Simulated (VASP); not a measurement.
# Li15Pt8 (a cell with a defect) in VASP: a series of runs

Runs on Li15Pt8 (a cell with a defect). Level: PBE. Tasks: single point.

Program: VASP 6.6.1. These are calculated values, not measurements. Logs are shortened: lines on timing, memory, paths and dates and some standing lists are left out, and cuts for length are marked.

**1. The structure**

The cell holds a defect, 23 atoms: a = 8.396 Å, b = 8.396 Å, c = 5.307 Å, α = 90.00°, β = 90.00°, γ = 120.00°.

**2. Single point, PBE**

File INCAR:

```
SYSTEM = Li15Pt8
  ALGO = Fast
  EDIFF = 1E-6
  ENCUT = 520
  GGA = PE
  ISIF = 2
  ISMEAR = 0
  LASPH = .True.
  LCHARG = .False.
  LREAL = Auto
  LWAVE = .False.
  NBANDS = 80
  NELM = 100
  PREC = Accurate
  SIGMA = 0.1
```

File KPOINTS:

```
k-points
0
Gamma
  2 2 3
  0 0 0
```

File POSCAR:

```
Li15Pt8
1.0
    8.3959460000      0.0000005800      0.0000000000
   -4.1979735000      7.2711097100      0.0000000000
    0.0000000000      0.0000000000      5.3074380000
Li Pt
15 8
Direct
    0.3114894489      0.1961202452      0.2497800257
    0.1698083921      0.3346522056      0.7498504928
    0.3352517831      0.1642894762      0.7497698513
    0.1773496017      0.8384292275      0.2498862917
    0.3115019289      0.6148915362      0.2498633050
    0.1669961058      0.8332437750      0.7499041911
    0.3352476636      0.6704514166      0.7498740447
    0.6719881473      0.3101575551      0.2499136118
    0.9692658097      0.2343853285      0.2498395648
    0.6650181786      0.3340766006      0.7499388594
    0.8266161141      0.1630546874      0.7498412605
    0.6720000568      0.8613332572      0.2498301440
    0.8273267472      0.6634104989      0.2498077227
    0.6650131888      0.8304330226      0.7498384343
    0.8321174390      0.6658053186      0.7498032007
   -0.0020189666     -0.0116099196     -0.0017624323
   -0.0020151786     -0.0116111573      0.5014132996
   -0.0020173967      0.5090932676     -0.0017204158
   -0.0020168344      0.5090901044      0.5014545624
    0.4923773663     -0.0040593921      0.0005471567
    0.4923821068     -0.0040739704      0.4991881205
    0.5102795444      0.5048937302     -0.0000781922
    0.5102826089      0.5048808023      0.4997475241
```

Potentials or basis: VASP PAW PBE potentials, release 64 (Li_sv, Pt).

Command:

```
$ cat potpaw_PBE.64/Li_sv/POTCAR potpaw_PBE.64/Pt/POTCAR > POTCAR
$ mpirun -np 1 vasp_std > vasp.out
```

OUTCAR:

```text
SYSTEM = Li15Pt8
   EDIFF = 1E-6
   ENCUT = 520
   GGA = PE
   ISIF = 2
   ISMEAR = 0
   LASPH = .True.
   LREAL = Auto
   NELM = 100
   PREC = Accurate

 ion  position               nearest neighbor table
   1  0.311  0.196  0.250-  22 2.63  23 2.63  16 2.68  17 2.68
   2  0.170  0.335  0.750-   7 2.44   3 2.44  11 2.50  22 2.81  23 2.81  16 2.84  19 2.84  17 2.84
                            18 2.84
   3  0.335  0.164  0.750-  10 2.40   6 2.41   2 2.44  21 2.72  20 2.72  17 2.78  16 2.79  23 2.81
                            22 2.81
   4  0.177  0.838  0.250-  13 2.55  21 2.65  20 2.65  17 2.74  19 2.74  18 2.74  16 2.74
   5  0.312  0.615  0.250-  23 2.63  22 2.63  18 2.68  19 2.68
   6  0.167  0.833  0.750-   7 2.41   3 2.41  15 2.43  16 2.70  18 2.70  19 2.70  17 2.70  20 2.71
                            21 2.71
   7  0.335  0.670  0.750-  14 2.40   6 2.41   2 2.44  21 2.72  20 2.72  18 2.78  19 2.78  22 2.81
                            23 2.81
   8  0.672  0.310  0.250-  13 2.57  21 2.65  20 2.65  19 2.74  18 2.74  23 2.91  22 2.91
   9  0.969  0.234  0.250-  18 2.57  17 2.57  19 2.57  16 2.57
  10  0.665  0.334  0.750-   3 2.40  15 2.41  11 2.42  22 2.71  23 2.71  18 2.76  19 2.76  20 2.80
                            21 2.80
  11  0.827  0.163  0.750-  10 2.42  14 2.42   2 2.50  21 2.77  20 2.77  16 2.84  19 2.84  17 2.84
                            18 2.84
[... 9 lines left out ...]
  17  0.998  0.988  0.501-   9 2.57  16 2.64  16 2.67   1 2.68  15 2.69   6 2.70  13 2.72  12 2.74
                             4 2.74  14 2.76   3 2.78  11 2.84   2 2.84
  18  0.998  0.509  0.998-   9 2.57  19 2.64  19 2.67   5 2.68  15 2.69   6 2.70  13 2.71   8 2.74
                             4 2.74  10 2.76   7 2.78  11 2.84   2 2.84
  19  0.998  0.509  0.501-   9 2.57  18 2.64  18 2.67   5 2.68  15 2.69   6 2.70  13 2.72   8 2.74
                             4 2.74  10 2.76   7 2.78  11 2.84   2 2.84
  20  0.492  0.996  0.001-   4 2.65  21 2.65  12 2.65   8 2.65  21 2.66   6 2.71   7 2.72   3 2.72
                            11 2.77  10 2.80  14 2.80
  21  0.492  0.996  0.499-   4 2.65  20 2.65   8 2.65  12 2.65  20 2.66   6 2.71   3 2.72   7 2.72
                            11 2.77  14 2.80  10 2.80
  22  0.510  0.505  1.000-   1 2.63   5 2.63  23 2.65  23 2.65  13 2.66  15 2.69  10 2.71  14 2.71
                             2 2.81   7 2.81   3 2.81  12 2.91   8 2.91
  23  0.510  0.505  0.500-   5 2.63   1 2.63  22 2.65  22 2.65  13 2.66  15 2.69  14 2.71  10 2.71
                             2 2.81   3 2.81   7 2.81   8 2.91  12 2.91

  LATTYP: Found a hexagonal cell.
 ALAT       =     8.3959460000
 C/A-ratio  =     0.6321429414

  Lattice vectors:

 A1 = (   8.3959460000,   0.0000005800,   0.0000000000)
 A2 = (  -4.1979735000,   7.2711097100,   0.0000000000)
 A3 = (   0.0000000000,   0.0000000000,   5.3074380000)

Analysis of symmetry for initial positions (statically):
=====================================================================
 Subroutine PRICEL returns:
 Original cell was already a primitive cell.

 Routine SETGRP: Setting up the symmetry group for a
 hexagonal supercell.

 Subroutine GETGRP returns: Found  1 space group operations
 (whereof  1 operations were pure point group operations)
 out of a pool of 24 trial point group operations.

The static configuration has the point symmetry C_1 .

Analysis of symmetry for dynamics (positions and initial velocities):
=====================================================================
 Subroutine PRICEL returns:
 Original cell was already a primitive cell.

 Routine SETGRP: Setting up the symmetry group for a
 hexagonal supercell.

 Subroutine GETGRP returns: Found  1 space group operations
 (whereof  1 operations were pure point group operations)
 out of a pool of 24 trial point group operations.

The dynamic configuration has the point symmetry C_1 .

 Subroutine INISYM returns: Found  1 space group operations
 (whereof  1 operations are pure point group operations),
 and found     1 'primitive' translations

----------------------------------------------------------------------------------------

                                     Primitive cell

  volume of cell :     324.0077

  direct lattice vectors                    reciprocal lattice vectors
     8.395946000  0.000000580  0.000000000     0.119105097  0.068765300  0.000000000
    -4.197973500  7.271109710  0.000000000    -0.000000010  0.137530583  0.000000000
     0.000000000  0.000000000  5.307438000     0.000000000  0.000000000  0.188414825

[... 60 lines left out ...]
 generate k-points for:    2    2    3

 Generating k-lattice:

  Cartesian coordinates                     Fractional coordinates (reciprocal lattice)
     0.059552548  0.034382650  0.000000000     0.500000000  0.000000000  0.000000000
    -0.000000005  0.068765292  0.000000000     0.000000000  0.500000000  0.000000000
     0.000000000  0.000000000  0.062804942     0.000000000  0.000000000  0.333333333

  Length of vectors
     0.068765345  0.068765292  0.062804942

  Shift w.r.t. Gamma in fractional coordinates (k-lattice)
     0.000000000  0.000000000  0.000000000

 Subroutine IBZKPT returns following result:
 ===========================================

 Found      8 irreducible k-points:

 Following reciprocal coordinates:
            Coordinates               Weight
  0.000000  0.000000  0.000000      1.000000
  0.500000  0.000000  0.000000      1.000000
  0.000000  0.500000  0.000000      1.000000
  0.500000  0.500000  0.000000      1.000000
  0.000000  0.000000  0.333333      2.000000
  0.500000  0.000000  0.333333      2.000000
  0.000000  0.500000  0.333333      2.000000
  0.500000  0.500000  0.333333      2.000000
   k-points           NKPTS =      8   k-points in BZ     NKDIM =      8   number of bands    NBANDS=     80
   number of dos      NEDOS =    301   number of ions     NIONS =     23
   total plane-waves  NPLWV = 163840
   dimension x,y,z NGX =    64 NGY =   64 NGZ =   40
   dimension x,y,z NGXF=   128 NGYF=  128 NGZF=   80
   ions per type =              15   8
   NGX,Y,Z   is equivalent  to a cutoff of  12.67, 12.67, 12.53 a.u.
   NGXF,Y,Z  is equivalent  to a cutoff of  25.34, 25.34, 25.06 a.u.
 SYSTEM =  Li15Pt8
   PREC   = accura    normal or accurate (medium, high low for compatibility)
   ISTART =      0    job   : 0-new  1-cont  2-samecut
   ICHARG =      2    charge: 1-file 2-atom 10-const
   ISPIN  =      1    spin polarized calculation?
   LNONCOLLINEAR =      F non collinear calculations
   LSORBIT =      F    spin-orbit coupling
   LASPH  =      T    aspherical Exc in radial PAW
   ENCUT  =  520.0 eV  38.22 Ry    6.18 a.u.  15.61 15.61  9.87*2*pi/ulx,y,z
   NELM   =    100;   NELMIN=  2; NELMDL= -5     # of ELM steps
   EDIFF  = 0.1E-05   stopping-criterion for ELM
   LREAL  =      T    real-space projection
   EDIFFG = 0.1E-04   stopping-criterion for IOM
   NSW    =      0    number of steps for IOM
   IBRION =     -1    ionic relax: 0-MD 1-quasi-New 2-CG
   NFREE  =      0    steps in history (QN), initial steepest desc. (CG)
   ISIF   =      2    stress and relaxation
   ISYM   =      2    0-nonsym 1-usesym 2-fastsym
   POTIM  = 0.5000    time-step for ionic-motion
   TEBEG  =    0.0;   TEEND  =   0.0 temperature during run
   PSTRESS=    0.0 pullay stress
   NELECT =     125.0000    total number of electrons
   NUPDOWN=      -1.0000    fix difference up-down
   EMIN   =  10.00;   EMAX   =-10.00  energy-range for DOS
   EFERMI =   0.00;   METHOD = LEGACY
   ISMEAR =     0;   SIGMA  =   0.10  broadening in eV -4-tet -1-fermi 0-gaus
   EFERMI_NEDOS =   21; number of points for ismear=-14 and -15
   IALGO  =     68    algorithm
   IMIX   =      4    mixing-type and parameters
     AMIX     =   0.40;   BMIX     =  1.00
     AMIX_MAG =   1.60;   BMIX_MAG =  1.00
  volume/ion in A,a.u.               =      14.09        95.07
  Fermi-wavevector in a.u.,A,eV,Ry     =   1.191772  2.252122 19.324624  1.420320
  Thomas-Fermi vector in A             =   2.327826
   LORBIT       =      0    0 simple, 1 ext, 2 COOP (PROOUT), +10 PAW based schemes
   GGA     = PE    functional components
   LHFCALC =     F    Hartree Fock is set to
   AEXX    =    0.0000 exact exchange contribution
   IVDW    =     0    specifies the selected vdW correction
   LEPSILON=     F    determine dielectric tensor
   LRPA    =     F    only Hartree local field effects (RPA)
 non-spin polarized calculation
 RMM-DIIS sequential band-by-band and
 Gauss-broadening in eV      SIGMA  =   0.10
  energy-cutoff  :      520.00
  volume of cell :      324.01
 maximum number of plane-waves:      8744
 NGX is ok and might be reduce to    64
   NGX = 31   NGY = 31   NGZ = 19

 number of electron     124.9999954 magnetization

 Free energy of the ion-electron system (eV)
  ---------------------------------------------------
  ext. energy  EPLUGINS =         0.00000000
  ---------------------------------------------------
  free energy    TOTEN  =       -90.31638856 eV

  energy without entropy =      -90.29860370  energy(sigma->0) =      -90.30749613

 E-fermi :   4.6929     XC(G=0): -10.0675

 val. band max:        4.4661090501   @ k =   0.0000   0.0000   0.0000
 cond. band min:       4.7526697227   @ k =   0.0000   0.0000   0.3333
 fundamental gap:      0.2865606726
 Fermi energy:         4.6928520162

 k-point     1 :       0.0000    0.0000    0.0000
  band No.  band energies     occupation
      1     -41.0092      2.00000
      2     -40.9759      2.00000
      3     -40.8822      2.00000
      4     -40.8815      2.00000
      5     -40.8338      2.00000
      6     -40.8327      2.00000
[... 605 lines left out ...]
     73       8.1105      0.00000
     74       8.1684      0.00000
 [bands above 74 left out]

------------------------ aborting loop because EDIFF is reached ----------------------------------------

  FORCE on cell =-STRESS in cart. coord.  units (eV):
  Direction    XX          YY          ZZ          XY          YZ          ZX
  --------------------------------------------------------------------------------------
  -------------------------------------------------------------------------------------
  Total       -0.8143223     -1.0273372      5.0373342      0.1845744      0.0013819      0.0003637
  in kB       -4.0267220     -5.0800537     24.9089869      0.9126972      0.0068332      0.0017983
  external PRESSURE =       5.2674037 kB  Pullay stress =       0.0000000 kB

 VOLUME and BASIS-vectors are now :
 -----------------------------------------------------------------------------
  energy-cutoff  :      520.00
  volume of cell :      324.01
      direct lattice vectors                 reciprocal lattice vectors
     8.395946000  0.000000580  0.000000000     0.119105097  0.068765300  0.000000000
    -4.197973500  7.271109710  0.000000000    -0.000000010  0.137530583  0.000000000
     0.000000000  0.000000000  5.307438000     0.000000000  0.000000000  0.188414825

 POSITION                                       TOTAL-FORCE (eV/Angst)
 -----------------------------------------------------------------------------------
      1.79194      1.42601      1.32569        -0.020831     -0.011696     -0.000353
      0.02084      2.43329      3.97978        -0.009675     -0.005400     -0.000218
      2.12507      1.19457      3.97936        -0.001689     -0.011617     -0.000868
     -2.03069      6.09631      1.32626        -0.017242     -0.010791     -0.000410
      0.03405      4.47094      1.32613        -0.020988     -0.013248      0.000528
     -2.09584      6.05861      3.98007         0.000065      0.000001     -0.000670
[... 15 lines left out ...]
      2.16475      3.67114      5.30702        -0.024604     -0.014613     -0.019840
      2.16483      3.67104      2.65238        -0.024534     -0.014057      0.021806
 -----------------------------------------------------------------------------------
    total drift:                                0.013434      0.006526     -0.000111

  FREE ENERGIE OF THE ION-ELECTRON SYSTEM (eV)
  ---------------------------------------------------
  free  energy   TOTEN  =       -90.3163885612 eV

  energy  without entropy=      -90.2986036962  energy(sigma->0) =      -90.30749613
```

Wall time 14 min (1 thread of Intel Xeon Platinum 8488C (Sapphire Rapids), shared host); peak memory 0.46 GiB.

What came out:

| Quantity | Value |
| --- | --- |
| Free energy | -90.3164 eV |
| Largest force | 0.053 eV/Å |
| Band gap on the k mesh | none (metal or under the smearing width) |

Forces in eV/Å, atoms in the order of the input:
```
Li  -0.021 -0.012  0.000
Li  -0.010 -0.005  0.000
Li  -0.002 -0.012 -0.001
Li  -0.017 -0.011  0.000
Li  -0.021 -0.013  0.001
Li   0.000  0.000 -0.001
Li  -0.012  0.004 -0.001
Li   0.013  0.020  0.000
Li  -0.007 -0.006  0.000
Li   0.011  0.010  0.000
Li   0.007  0.003 -0.001
Li   0.022  0.003  0.000
Li   0.023  0.015  0.000
Li   0.013  0.002 -0.001
Li   0.006  0.004  0.000
Pt  -0.024  0.035  0.032
Pt  -0.022  0.036 -0.030
Pt   0.018 -0.037  0.032
Pt   0.020 -0.037 -0.031
Pt   0.026  0.015 -0.016
Pt   0.026  0.015  0.016
Pt  -0.025 -0.015 -0.020
Pt  -0.025 -0.014  0.022
```

Caveat: the k mesh is coarse (spacing up to 0.43 Å⁻¹), so the values aren't converged; the cutoff is under 1.25 times the usual one of these potentials, so pressure, stress and relaxed cells hold a basis-set (Pulay) error.

(Part 1 of 3 ends here.)
